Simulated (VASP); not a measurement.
# NbRu in VASP: further runs, part 3 of 3

VASP 6.6.1.

### 4 Single point, PBEsol (strain -0.050 along x and y, -0.050 along z)

Input file INCAR:

```
SYSTEM = NbRu
ALGO = Normal
EDIFF = 1E-6
ENCUT = 520
GGA = PS
ISIF = 2
ISMEAR = 0
LASPH = .TRUE.
LCHARG = .FALSE.
LREAL = .FALSE.
LWAVE = .FALSE.
NBANDS = 20
NELM = 100
PREC = Accurate
SIGMA = 0.15
```

Input file KPOINTS:

```
k-points
0
G
  16 16 16
  0 0 0
```

Input file POSCAR:

```
NbRu
1.0
    3.0248000000      0.0000000000      0.0000000000
    0.0000000000      3.0248000000      0.0000000000
    0.0000000000      0.0000000000      3.0248000000
Nb Ru
1 1
Direct
    0.0000000000      0.0000000000      0.0000000000
    0.5000000000      0.5000000000      0.5000000000
```

Potentials or basis: VASP PAW PBE potentials, release 64 (Nb_sv, Ru_pv).

On the command line:

```bash
$ cat potpaw_PBE.64/Nb_sv/POTCAR potpaw_PBE.64/Ru_pv/POTCAR > POTCAR
$ mpirun -np 1 vasp_std > vasp.out
```

OUTCAR:

```text
SYSTEM = NbRu
   EDIFF = 1E-6
   ENCUT = 520
   GGA = PS
   ISIF = 2
   ISMEAR = 0
   LASPH = .TRUE.
   LREAL = .FALSE.
   NELM = 100
   PREC = Accurate

 ion  position               nearest neighbor table
   1  0.000  0.000  0.000-   2 2.62   2 2.62   2 2.62   2 2.62   2 2.62   2 2.62   2 2.62   2 2.62

   2  0.500  0.500  0.500-   1 2.62   1 2.62   1 2.62   1 2.62   1 2.62   1 2.62   1 2.62   1 2.62

  LATTYP: Found a simple cubic cell.
 ALAT       =     3.0248000000

  Lattice vectors:

 A1 = (   3.0248000000,   0.0000000000,   0.0000000000)
 A2 = (   0.0000000000,   3.0248000000,   0.0000000000)
 A3 = (   0.0000000000,   0.0000000000,   3.0248000000)

Analysis of symmetry for initial positions (statically):
=====================================================================
 Subroutine PRICEL returns:
 Original cell was already a primitive cell.

 Routine SETGRP: Setting up the symmetry group for a
 simple cubic supercell.

 Subroutine GETGRP returns: Found 48 space group operations
 (whereof 48 operations were pure point group operations)
 out of a pool of 48 trial point group operations.

The static configuration has the point symmetry O_h .

Analysis of symmetry for dynamics (positions and initial velocities):
=====================================================================
 Subroutine PRICEL returns:
 Original cell was already a primitive cell.

 Routine SETGRP: Setting up the symmetry group for a
 simple cubic supercell.

 Subroutine GETGRP returns: Found 48 space group operations
 (whereof 48 operations were pure point group operations)
 out of a pool of 48 trial point group operations.

The dynamic configuration has the point symmetry O_h .

 Subroutine INISYM returns: Found 48 space group operations
 (whereof 48 operations are pure point group operations),
 and found     1 'primitive' translations

----------------------------------------------------------------------------------------

                                     Primitive cell

  volume of cell :      27.6752

  direct lattice vectors                    reciprocal lattice vectors
     3.024800000  0.000000000  0.000000000     0.330600370  0.000000000  0.000000000
     0.000000000  3.024800000  0.000000000     0.000000000  0.330600370  0.000000000
     0.000000000  0.000000000  3.024800000     0.000000000  0.000000000  0.330600370

  length of vectors
     3.024800000  3.024800000  3.024800000     0.330600370  0.330600370  0.330600370

  position of ions in fractional coordinates (direct lattice)
     0.000000000  0.000000000  0.000000000
     0.500000000  0.500000000  0.500000000

  ion indices of the primitive-cell ions
   primitive index   ion index
                 1           1
                 2           2

----------------------------------------------------------------------------------------

 KPOINTS: k-points

Automatic generation of k-mesh.
 Grid dimensions read from file:
 generate k-points for:   16   16   16

 Generating k-lattice:

  Cartesian coordinates                     Fractional coordinates (reciprocal lattice)
     0.020662523  0.000000000  0.000000000     0.062500000  0.000000000  0.000000000
     0.000000000  0.020662523  0.000000000     0.000000000  0.062500000  0.000000000
     0.000000000  0.000000000  0.020662523     0.000000000  0.000000000  0.062500000

  Length of vectors
     0.020662523  0.020662523  0.020662523

  Shift w.r.t. Gamma in fractional coordinates (k-lattice)
     0.000000000  0.000000000  0.000000000

 Subroutine IBZKPT returns following result:
 ===========================================

 Found    165 irreducible k-points:

 Following reciprocal coordinates:
            Coordinates               Weight
  0.000000  0.000000  0.000000      1.000000
  0.062500  0.000000  0.000000      6.000000
  0.125000  0.000000  0.000000      6.000000
  0.187500  0.000000  0.000000      6.000000
  0.250000  0.000000  0.000000      6.000000
  0.312500  0.000000  0.000000      6.000000
[... 16 lines left out ...]
  0.437500  0.125000  0.000000     24.000000
  0.500000  0.125000  0.000000     12.000000
 [... further k-points ...]
   k-points           NKPTS =    165   k-points in BZ     NKDIM =    165   number of bands    NBANDS=     20
   number of dos      NEDOS =    301   number of ions     NIONS =      2
   total plane-waves  NPLWV =  13824
   dimension x,y,z NGX =    24 NGY =   24 NGZ =   24
   dimension x,y,z NGXF=    48 NGYF=   48 NGZF=   48
   ions per type =               1   1
   NGX,Y,Z   is equivalent  to a cutoff of  13.19, 13.19, 13.19 a.u.
   NGXF,Y,Z  is equivalent  to a cutoff of  26.38, 26.38, 26.38 a.u.
 SYSTEM =  NbRu
   PREC   = accura    normal or accurate (medium, high low for compatibility)
   ISTART =      0    job   : 0-new  1-cont  2-samecut
   ICHARG =      2    charge: 1-file 2-atom 10-const
   ISPIN  =      1    spin polarized calculation?
   LNONCOLLINEAR =      F non collinear calculations
   LSORBIT =      F    spin-orbit coupling
   LASPH  =      T    aspherical Exc in radial PAW
   ENCUT  =  520.0 eV  38.22 Ry    6.18 a.u.   5.62  5.62  5.62*2*pi/ulx,y,z
   NELM   =    100;   NELMIN=  2; NELMDL= -5     # of ELM steps
   EDIFF  = 0.1E-05   stopping-criterion for ELM
   LREAL  =      F    real-space projection
   EDIFFG = 0.1E-04   stopping-criterion for IOM
   NSW    =      0    number of steps for IOM
   IBRION =     -1    ionic relax: 0-MD 1-quasi-New 2-CG
   NFREE  =      0    steps in history (QN), initial steepest desc. (CG)
   ISIF   =      2    stress and relaxation
   ISYM   =      2    0-nonsym 1-usesym 2-fastsym
   POTIM  = 0.5000    time-step for ionic-motion
   TEBEG  =    0.0;   TEEND  =   0.0 temperature during run
   PSTRESS=    0.0 pullay stress
   NELECT =      27.0000    total number of electrons
   NUPDOWN=      -1.0000    fix difference up-down
   EMIN   =  10.00;   EMAX   =-10.00  energy-range for DOS
   EFERMI =   0.00;   METHOD = LEGACY
   ISMEAR =     0;   SIGMA  =   0.15  broadening in eV -4-tet -1-fermi 0-gaus
   EFERMI_NEDOS =   21; number of points for ismear=-14 and -15
   IALGO  =     38    algorithm
   IMIX   =      4    mixing-type and parameters
     AMIX     =   0.40;   BMIX     =  1.00
     AMIX_MAG =   1.60;   BMIX_MAG =  1.00
  volume/ion in A,a.u.               =      13.84        93.38
  Fermi-wavevector in a.u.,A,eV,Ry     =   1.623676  3.068303 35.869371  2.636324
  Thomas-Fermi vector in A             =   2.717087
   LORBIT       =      0    0 simple, 1 ext, 2 COOP (PROOUT), +10 PAW based schemes
   GGA     = PS    functional components
   LHFCALC =     F    Hartree Fock is set to
   AEXX    =    0.0000 exact exchange contribution
   IVDW    =     0    specifies the selected vdW correction
   LEPSILON=     F    determine dielectric tensor
   LRPA    =     F    only Hartree local field effects (RPA)
 non-spin polarized calculation
 Gauss-broadening in eV      SIGMA  =   0.15
  energy-cutoff  :      520.00
  volume of cell :       27.68
 maximum number of plane-waves:       768
 NGX is ok and might be reduce to    24
   NGX = 11   NGY = 11   NGZ = 11

 number of electron      27.0000000 magnetization

 Free energy of the ion-electron system (eV)
  ---------------------------------------------------
  ext. energy  EPLUGINS =         0.00000000
  ---------------------------------------------------
  free energy    TOTEN  =       -21.10801787 eV

  energy without entropy =      -21.07744237  energy(sigma->0) =      -21.09273012

 E-fermi :  14.8412     XC(G=0): -14.1173

 val. band max:       14.8405013610   @ k =   0.5000   0.4375   0.2500
 cond. band min:      14.8419189132   @ k =   0.3125   0.3125   0.0625
 fundamental gap:      0.0014175522
 Fermi energy:        14.8412369698

 k-point     1 :       0.0000    0.0000    0.0000
  band No.  band energies     occupation
      1     -40.5021      2.00000
      2     -28.4965      2.00000
      3     -28.4965      2.00000
      4     -28.4965      2.00000
      5     -16.3420      2.00000
      6     -16.3420      2.00000
[... 12 lines left out ...]
     19      24.2209      0.00000
     20      24.2209      0.00000
[... 507 lines left out ...]
 k-point    24 :       0.5000    0.1250    0.0000
  band No.  band energies     occupation
      1     -40.4476      2.00000
      2     -28.6429      2.00000
      3     -28.4982      2.00000
      4     -28.4630      2.00000
      5     -16.9992      2.00000
      6     -16.4218      2.00000
[... 12 lines left out ...]
     19      19.9576      0.00000
     20      24.9613      0.00000

 [... further k-points ...]

------------------------ aborting loop because EDIFF is reached ----------------------------------------

  FORCE on cell =-STRESS in cart. coord.  units (eV):
  Direction    XX          YY          ZZ          XY          YZ          ZX
  --------------------------------------------------------------------------------------
  -------------------------------------------------------------------------------------
  Total        6.1618476      6.1618476      6.1618476      0.0000000      0.0000000     -0.0000000
  in kB      356.7233535    356.7233535    356.7233535      0.0000000      0.0000000     -0.0000000
  external PRESSURE =     356.7233535 kB  Pullay stress =       0.0000000 kB

 VOLUME and BASIS-vectors are now :
 -----------------------------------------------------------------------------
  energy-cutoff  :      520.00
  volume of cell :       27.68
      direct lattice vectors                 reciprocal lattice vectors
     3.024800000  0.000000000  0.000000000     0.330600370  0.000000000  0.000000000
     0.000000000  3.024800000  0.000000000     0.000000000  0.330600370  0.000000000
     0.000000000  0.000000000  3.024800000     0.000000000  0.000000000  0.330600370

 POSITION                                       TOTAL-FORCE (eV/Angst)
 -----------------------------------------------------------------------------------
      0.00000      0.00000      0.00000         0.000000      0.000000      0.000000
      1.51240      1.51240      1.51240         0.000000      0.000000      0.000000
 -----------------------------------------------------------------------------------
    total drift:                                0.000000      0.000000     -0.000000

  FREE ENERGIE OF THE ION-ELECTRON SYSTEM (eV)
  ---------------------------------------------------
  free  energy   TOTEN  =       -21.1080178682 eV

  energy  without entropy=      -21.0774423692  energy(sigma->0) =      -21.09273012
```

OSZICAR:

```text
N       E                     dE             d eps       ncg     rms          rms(c)
DAV:   1     0.301399111027E+03    0.30140E+03   -0.15865E+04  6600   0.146E+03
DAV:   2    -0.111457975127E+02   -0.31254E+03   -0.30535E+03  7168   0.516E+02
DAV:   3    -0.216564463927E+02   -0.10511E+02   -0.10120E+02  9764   0.892E+01
DAV:   4    -0.221780260399E+02   -0.52158E+00   -0.51773E+00  9408   0.152E+01
DAV:   5    -0.221922121113E+02   -0.14186E-01   -0.14175E-01  9572   0.232E+00    0.173E+01
DAV:   6    -0.212908761814E+02    0.90134E+00   -0.24014E+00  7860   0.141E+01    0.561E+00
DAV:   7    -0.213226297188E+02   -0.31754E-01   -0.23100E+00 10404   0.103E+01    0.535E+00
DAV:   8    -0.211051933263E+02    0.21744E+00   -0.90733E-01  7848   0.624E+00    0.125E+00
DAV:   9    -0.211101238920E+02   -0.49306E-02   -0.66254E-02  9064   0.215E+00    0.405E-01
DAV:  10    -0.211080227175E+02    0.21012E-02   -0.87010E-03  9608   0.758E-01    0.409E-02
DAV:  11    -0.211080245176E+02   -0.18001E-05   -0.29130E-04  9124   0.145E-01    0.371E-02
DAV:  12    -0.211080185324E+02    0.59852E-05   -0.22505E-05  9988   0.447E-02    0.108E-02
DAV:  13    -0.211080178682E+02    0.66417E-06   -0.30233E-06  8108   0.177E-02
   1 F= -.21108018E+02 E0= -.21092730E+02  d E =-.305755E-01
```

stdout:

```text
POSCAR found type information on POSCAR NbRu
 POSCAR found :  2 types and       2 ions
 scaLAPACK will be used
 -----------------------------------------------------------------------------
|                                                                             |
|                                                                             |
|     You enforced a specific xc type in the INCAR file but a different       |
|     I HOPE YOU KNOW WHAT YOU ARE DOING!                                     |
|                                                                             |
 -----------------------------------------------------------------------------

 LDA part: xc-table for (Slater+PW92), standard interpolation
 POSCAR, INCAR and KPOINTS ok, starting setup
 FFT: planning ... GRIDC
 FFT: planning ... GRID_SOFT
 FFT: planning ... GRID
 WAVECAR not read
 entering main loop
```

Wall time 22 s (1 thread of Intel Xeon 6975P-C (Granite Rapids), shared host); peak memory 0.21 GiB.

What came out:

```yaml
Free_energy: -21.1080 eV
Pressure: 35.7 GPa
Band_gap_on_the_k_mesh: zero (an odd number of electrons rules out a gap without spin polarisation)
```

Caveat: the cell differs from its parent crystal (strain -0.050 along x and y, -0.050 along z); the cell stands under pressure; the PAW data sets were made with another functional, which shifts forces and pressure a little.

### 5 Summary

```csv
cell,gap on the mesh (eV),pressure (GPa)
"a = 3.104, b = 3.104, c = 3.343 Å, 2 atoms",none,-9.7
"a = 3.264, b = 3.264, c = 3.025 Å, 2 atoms",none,-9.5
"a = 3.025 Å, 2 atoms",none,35.7
```

Alike in all rows: task single point; level PBEsol; potentials or basis VASP PAW PBE potentials, release 64 (Nb_sv, Ru_pv); no spin polarisation; k mesh 16 × 16 × 16; cutoff (eV) 520; smearing gaussian 0.15 eV.

Caveats: the PAW data sets were made with another functional, which shifts forces and pressure a little; the cell stands under tension (at least some runs); the cell stands under pressure (at least some runs).

Total energies depend on the potentials used, so only differences within one code and one set of settings carry meaning.
